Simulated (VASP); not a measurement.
# TiPd (P4/mmm) in VASP: further runs, part 2 of 2

VASP 6.6.1. Earlier steps stand in the parts before.

### 3 Single point, PBEsol (strain -0.0450 x Voigt [1, 0, 0, 0, 0, 0])

INCAR

```
SYSTEM = TiPd
PREC     = Accurate       ! precision mode
ENCUT    = 520            ! plane-wave cutoff, eV
EDIFF    = 1E-7           ! SCF threshold, eV
ISMEAR   = 0              ! smearing method
SIGMA    = 0.15           ! smearing width, eV
LREAL    = .FALSE.        ! projectors in reciprocal space
LASPH    = .TRUE.         ! aspherical terms in the spheres
NELM     = 100            ! most SCF steps
ALGO     = Fast           ! electronic algorithm
ISIF     = 2              ! what is computed and relaxed
LWAVE    = .FALSE.        ! write WAVECAR
LCHARG   = .FALSE.        ! write CHGCAR
GGA      = PS             ! functional
NBANDS   = 18             ! bands
```

KPOINTS

```
regular mesh
0
G
  16 16 16
  0 0 0
```

POSCAR

```
TiPd
1.0
    3.0369000000      0.0000000000      0.0000000000
    0.0000000000      3.1800000000      0.0000000000
    0.0000000000      0.0000000000      3.1800000000
Ti Pd
1 1
Direct
    0.5000000000      0.5000000000      0.5000000000
    0.0000000000      0.0000000000      0.0000000000
```

Potentials or basis: VASP PAW PBE potentials, release 64 (Ti_sv, Pd).

Run with:

```bash
$ cat potpaw_PBE.64/Ti_sv/POTCAR potpaw_PBE.64/Pd/POTCAR > POTCAR
$ mpirun -np 1 vasp_std > vasp.out
```

OUTCAR:

```text
SYSTEM = TiPd
   PREC = Accurate
   ENCUT = 520
   EDIFF = 1E-7
   ISMEAR = 0
   LREAL = .FALSE.
   LASPH = .TRUE.
   NELM = 100
   ISIF = 2
   GGA = PS

 ion  position               nearest neighbor table
   1  0.500  0.500  0.500-   2 2.71   2 2.71   2 2.71   2 2.71   2 2.71   2 2.71   2 2.71   2 2.71

   2  0.000  0.000  0.000-   1 2.71   1 2.71   1 2.71   1 2.71   1 2.71   1 2.71   1 2.71   1 2.71

  LATTYP: Found a simple tetragonal cell.
 ALAT       =     3.1800000000
 C/A-ratio  =     0.9550000000

  Lattice vectors:

 A1 = (   0.0000000000,   3.1800000000,   0.0000000000)
[... 676 lines left out ...]
      6       5.4295      2.00000
[... 10 lines left out ...]
     17      20.1043      0.00000
     18      21.9932      0.00000

 [... further k-points ...]
[... 5 lines left out ...]
  --------------------------------------------------------------------------------------
  -------------------------------------------------------------------------------------
  Total       -0.2925883      0.1180919      0.1180919      0.0000000      0.0000000      0.0000000
  in kB      -15.2645060      6.1609281      6.1609281      0.0000000      0.0000000      0.0000000
  external PRESSURE =      -0.9808833 kB  Pullay stress =       0.0000000 kB

 VOLUME and BASIS-vectors are now :
 -----------------------------------------------------------------------------
  energy-cutoff  :      520.00
  volume of cell :       30.71
      direct lattice vectors                 reciprocal lattice vectors
     3.036900000  0.000000000  0.000000000     0.329283151  0.000000000  0.000000000
     0.000000000  3.180000000  0.000000000     0.000000000  0.314465409  0.000000000
     0.000000000  0.000000000  3.180000000     0.000000000  0.000000000  0.314465409

 POSITION                                       TOTAL-FORCE (eV/Angst)
 -----------------------------------------------------------------------------------
      1.51845      1.59000      1.59000         0.000000      0.000000      0.000000
      0.00000      0.00000      0.00000         0.000000      0.000000      0.000000
 -----------------------------------------------------------------------------------
    total drift:                                0.000000      0.000000     -0.000000

  FREE ENERGIE OF THE ION-ELECTRON SYSTEM (eV)
  ---------------------------------------------------
  free  energy   TOTEN  =       -15.2788895993 eV

  energy  without entropy=      -15.2463602641  energy(sigma->0) =      -15.26262493
```

OSZICAR:

```text
N       E                     dE             d eps       ncg     rms          rms(c)
DAV:   1     0.193130140942E+03    0.19313E+03   -0.11280E+04 14580   0.139E+03
DAV:   2    -0.334784425531E+01   -0.19648E+03   -0.19064E+03 15206   0.368E+02
DAV:   3    -0.169122105474E+02   -0.13564E+02   -0.13398E+02 22230   0.885E+01
[... 25 lines left out ...]
RMM:  29    -0.152788888544E+02   -0.32960E-06   -0.32750E-06  8787   0.347E-03    0.250E-04
RMM:  30    -0.152788891578E+02   -0.30332E-06   -0.31197E-06  9123   0.307E-03    0.252E-05
RMM:  31    -0.152788893362E+02   -0.17847E-06   -0.17673E-06  7919   0.261E-03    0.716E-05
RMM:  32    -0.152788895023E+02   -0.16606E-06   -0.16949E-06  7347   0.231E-03    0.118E-04
RMM:  33    -0.152788895993E+02   -0.97045E-07   -0.97668E-07  7071   0.206E-03
   1 F= -.15278890E+02 E0= -.15262625E+02  d E =-.325293E-01
```

Wall time 2.5 min (1 thread of Intel Xeon 6975P-C (Granite Rapids), shared host); peak memory 0.33 GiB.

Results:

```
Free energy            : -15.2789 eV
Pressure               : -0.1 GPa
Band gap on the k mesh : zero (bands 11 and 12 overlap by 2.25 eV)
```

Levels at points of the mesh, in eV from the Fermi level:
```csv
k point,band 7,band 8,band 9,band 10,band 11,band 12,band 13,band 14,band 15,band 16
"(0.00, 0.00, 0.00)",-5.39,-3.31,-3.06,-3.06,0.31,0.63,2.26,2.28,2.28,7.72
"(0.50, 0.00, 0.00)",-3.58,-3.58,-3.46,-2.81,-0.85,-0.11,0.23,0.23,1.51,3.44
"(0.00, 0.50, 0.00)",-3.69,-3.51,-3.31,-2.68,-0.98,-0.73,0.27,0.63,1.68,2.86
"(0.50, 0.50, 0.00)",-4.29,-4.22,-1.97,-0.57,0.56,0.64,1.05,2.26,2.34,2.50
"(0.00, 0.50, 0.50)",-3.93,-3.93,-2.10,-0.99,0.26,0.26,0.66,2.27,2.33,2.33
"(0.50, 0.50, 0.50)",-4.46,-2.03,-1.85,-1.85,-1.85,-1.69,2.36,2.59,7.08,8.38
```

Caveat: the cell differs from its parent crystal (strain -0.0450 x Voigt [1, 0, 0, 0, 0, 0]); the PAW data sets were made with another functional, which shifts forces and pressure a little.

### 4 Single point, PBEsol (strain -0.0300 x Voigt [1, 0, 0, 0, 0, 0])

INCAR

```
PREC = Accurate ; ENCUT = 520
EDIFF = 1E-7 ; ISMEAR = 0
SIGMA = 0.15 ; LREAL = False
LASPH = True ; NELM = 60
ALGO = Fast ; ISIF = 2
LWAVE = False ; LCHARG = False
GGA = PS ; NBANDS = 18
```

KPOINTS

```
regular mesh
0
Gamma
  16 16 16
```

POSCAR: that of step 3 with these lines changed.

```diff
@@ -2,3 +2,3 @@
 1.0
-    3.0369000000      0.0000000000      0.0000000000
+    3.0846000000      0.0000000000      0.0000000000
     0.0000000000      3.1800000000      0.0000000000
```

Run with:

```bash
$ cat potpaw_PBE.64/Ti_sv/POTCAR potpaw_PBE.64/Pd/POTCAR > POTCAR
$ mpirun -np 1 vasp_std > vasp.out
```

It took 2.4 min on 1 thread of Intel Xeon 6975P-C (Granite Rapids), shared host; peak memory 0.34 GiB.

The run converged. Its results:

```yaml
Free_energy: -15.2714 eV
Pressure: -2.6 GPa
Band_gap_on_the_k_mesh: zero (bands 11 and 12 overlap by 2.21 eV)
```

Stress tensor (GPa, compression positive):
```
-3.56  0.00  0.00
 0.00 -2.08  0.00
 0.00  0.00 -2.08
```

Levels at points of the mesh, in eV from the Fermi level:
```tsv
k point	band 8	band 9	band 10	band 11	band 12	band 13	band 14	band 15
(0.00, 0.00, 0.00)	-3.20	-3.04	-3.04	0.36	0.56	2.20	2.22	2.22
(0.50, 0.00, 0.00)	-3.49	-3.48	-2.74	-0.86	-0.28	0.27	0.27	1.51
(0.00, 0.50, 0.00)	-3.44	-3.31	-2.66	-0.94	-0.67	0.30	0.53	1.62
(0.50, 0.50, 0.00)	-4.12	-1.95	-0.64	0.52	0.57	0.99	2.22	2.27
(0.00, 0.50, 0.50)	-3.93	-2.04	-0.90	0.32	0.32	0.73	2.26	2.26
(0.50, 0.50, 0.50)	-1.98	-1.86	-1.79	-1.79	-1.69	2.34	2.49	6.94
```

Caveat: the cell differs from its parent crystal (strain -0.0300 x Voigt [1, 0, 0, 0, 0, 0]); the PAW data sets were made with another functional, which shifts forces and pressure a little.

### 5 Single point, PBEsol (strain -0.0150 x Voigt [1, 0, 0, 0, 0, 0])

INCAR

```
SYSTEM = TiPd
PREC     = Accurate       ! precision mode
ENCUT    = 520            ! plane-wave cutoff, eV
EDIFF    = 1E-7           ! SCF threshold, eV
ISMEAR   = 0              ! smearing method
SIGMA    = 0.15           ! smearing width, eV
LREAL    = .False.        ! projectors in reciprocal space
LASPH    = .True.         ! aspherical terms in the spheres
NELM     = 80             ! most SCF steps
ALGO     = Fast           ! electronic algorithm
ISIF     = 2              ! what is computed and relaxed
LWAVE    = .False.        ! write WAVECAR
LCHARG   = .False.        ! write CHGCAR
GGA      = PS             ! functional
NBANDS   = 18             ! bands
```

KPOINTS

```
Automatic mesh
0
Gamma
  16 16 16
  0 0 0
```

POSCAR: that of step 4 with these lines changed.

```diff
@@ -2,3 +2,3 @@
 1.0
-    3.0846000000      0.0000000000      0.0000000000
+    3.1323000000      0.0000000000      0.0000000000
     0.0000000000      3.1800000000      0.0000000000
```

Run with:

```bash
$ cat potpaw_PBE.64/Ti_sv/POTCAR potpaw_PBE.64/Pd/POTCAR > POTCAR
$ mpirun -np 1 vasp_std > vasp.out
```

Wall time 2.2 min (1 thread of Intel Xeon 6975P-C (Granite Rapids), shared host); peak memory 0.34 GiB.

It converged, with:

| Property | Result |
| --- | --- |
| Free energy | -15.2582 eV |
| Pressure | -4.9 GPa |
| Band gap on the k mesh | zero (bands 11 and 12 overlap by 2.17 eV) |

Stress tensor (GPa, compression positive):
```
-5.35  0.00  0.00
 0.00 -4.63  0.00
 0.00  0.00 -4.63
```

Levels at points of the mesh, in eV from the Fermi level:
| k point | band 7 | band 8 | band 9 | band 10 | band 11 | band 12 | band 13 | band 14 | band 15 | band 16 |
| --- | --- | --- | --- | --- | --- | --- | --- | --- | --- | --- |
| (0.00, 0.00, 0.00) | -5.18 | -3.10 | -3.02 | -3.02 | 0.40 | 0.50 | 2.16 | 2.16 | 2.16 | 7.85 |
| (0.50, 0.00, 0.00) | -3.49 | -3.39 | -3.39 | -2.67 | -0.86 | -0.43 | 0.32 | 0.32 | 1.51 | 3.04 |
| (0.00, 0.50, 0.00) | -3.56 | -3.37 | -3.30 | -2.64 | -0.90 | -0.62 | 0.33 | 0.44 | 1.56 | 2.86 |
| (0.50, 0.50, 0.00) | -4.04 | -4.02 | -1.93 | -0.69 | 0.49 | 0.51 | 0.93 | 2.18 | 2.21 | 2.32 |
| (0.00, 0.50, 0.50) | -3.93 | -3.93 | -1.97 | -0.81 | 0.39 | 0.39 | 0.80 | 2.20 | 2.20 | 2.25 |
| (0.50, 0.50, 0.50) | -4.38 | -1.92 | -1.87 | -1.73 | -1.73 | -1.69 | 2.32 | 2.39 | 6.82 | 8.22 |

Caveat: the cell differs from its parent crystal (strain -0.0150 x Voigt [1, 0, 0, 0, 0, 0]); the PAW data sets were made with another functional, which shifts forces and pressure a little.

### 6 Single point, PBEsol (strain +0.0150 x Voigt [1, 0, 0, 0, 0, 0])

INCAR

```
SYSTEM = TiPd
PREC = Accurate
ENCUT = 520
EDIFF = 1E-6
ISMEAR = 0
SIGMA = 0.15
LREAL = .False.
LASPH = .True.
NELM = 60
ALGO = Fast
ISIF = 2
LWAVE = .False.
LCHARG = .False.
GGA = PS
NBANDS = 18
```

KPOINTS

```
regular mesh
0
Gamma
  16 16 16
  0 0 0
```

POSCAR: that of step 5 with these lines changed.

```diff
@@ -2,3 +2,3 @@
 1.0
-    3.1323000000      0.0000000000      0.0000000000
+    3.2277000000      0.0000000000      0.0000000000
     0.0000000000      3.1800000000      0.0000000000
```

Potentials or basis: VASP PAW PBE potentials, release 64 (Ti_sv, Pd).

Run with:

```bash
$ cat potpaw_PBE.64/Ti_sv/POTCAR potpaw_PBE.64/Pd/POTCAR > POTCAR
$ mpirun -np 1 vasp_std > vasp.out
```

Wall time 1.7 min (1 thread of Intel Xeon 6975P-C (Granite Rapids), shared host); peak memory 0.35 GiB.

It converged, with:

```
Free energy            : -15.2165 eV
Pressure               : -9.0 GPa
Band gap on the k mesh : zero (bands 11 and 12 overlap by 2.15 eV)
```

Stress tensor (GPa, compression positive):
```
-8.68  0.00  0.00
 0.00 -9.16  0.00
 0.00  0.00 -9.16
```

Levels at points of the mesh, in eV from the Fermi level:
```
           k point  band 9  band 10  band 11  band 12  band 13  band 14
(0.00, 0.00, 0.00)   -2.97    -2.90     0.39     0.48     2.07     2.07
(0.50, 0.00, 0.00)   -3.21    -2.54    -0.85    -0.69     0.41     0.41
(0.00, 0.50, 0.00)   -3.23    -2.58    -0.81    -0.51     0.29     0.39
(0.50, 0.50, 0.00)   -1.91    -0.75     0.42     0.43     0.81     2.09
(0.00, 0.50, 0.50)   -1.86    -0.65     0.53     0.53     0.93     2.10
(0.50, 0.50, 0.50)   -1.82    -1.67    -1.62    -1.62     2.22     2.29
```

Caveat: the cell differs from its parent crystal (strain +0.0150 x Voigt [1, 0, 0, 0, 0, 0]); the PAW data sets were made with another functional, which shifts forces and pressure a little.

### 7 Summary

```csv
cell,further INCAR settings,gap on the mesh (eV),pressure (GPa)
"a = 2.989, b = 3.180, c = 3.180 Å, 2 atoms",ALGO = Fast; EDIFF = 1e-06; NBANDS = 18,none,2.5
"a = 3.037, b = 3.180, c = 3.180 Å, 2 atoms",ALGO = Fast; EDIFF = 1e-07; NBANDS = 18,none,-0.1
"a = 3.085, b = 3.180, c = 3.180 Å, 2 atoms",ALGO = Fast; EDIFF = 1e-07; NBANDS = 18,none,-2.6
"a = 3.132, b = 3.180, c = 3.180 Å, 2 atoms",ALGO = Fast; EDIFF = 1e-07; NBANDS = 18,none,-4.9
"a = 3.228, b = 3.180, c = 3.180 Å, 2 atoms",ALGO = Fast; EDIFF = 1e-06; NBANDS = 18,none,-9.0
```

Alike in all rows: task single point; level PBEsol; potentials or basis VASP PAW PBE potentials, release 64 (Ti_sv, Pd); no spin polarisation; k mesh 16 × 16 × 16; cutoff (eV) 520; smearing gaussian 0.15 eV.

Caveats: the PAW data sets were made with another functional, which shifts forces and pressure a little.

Total energies depend on the potentials used, so only differences within one code and one set of settings carry meaning.
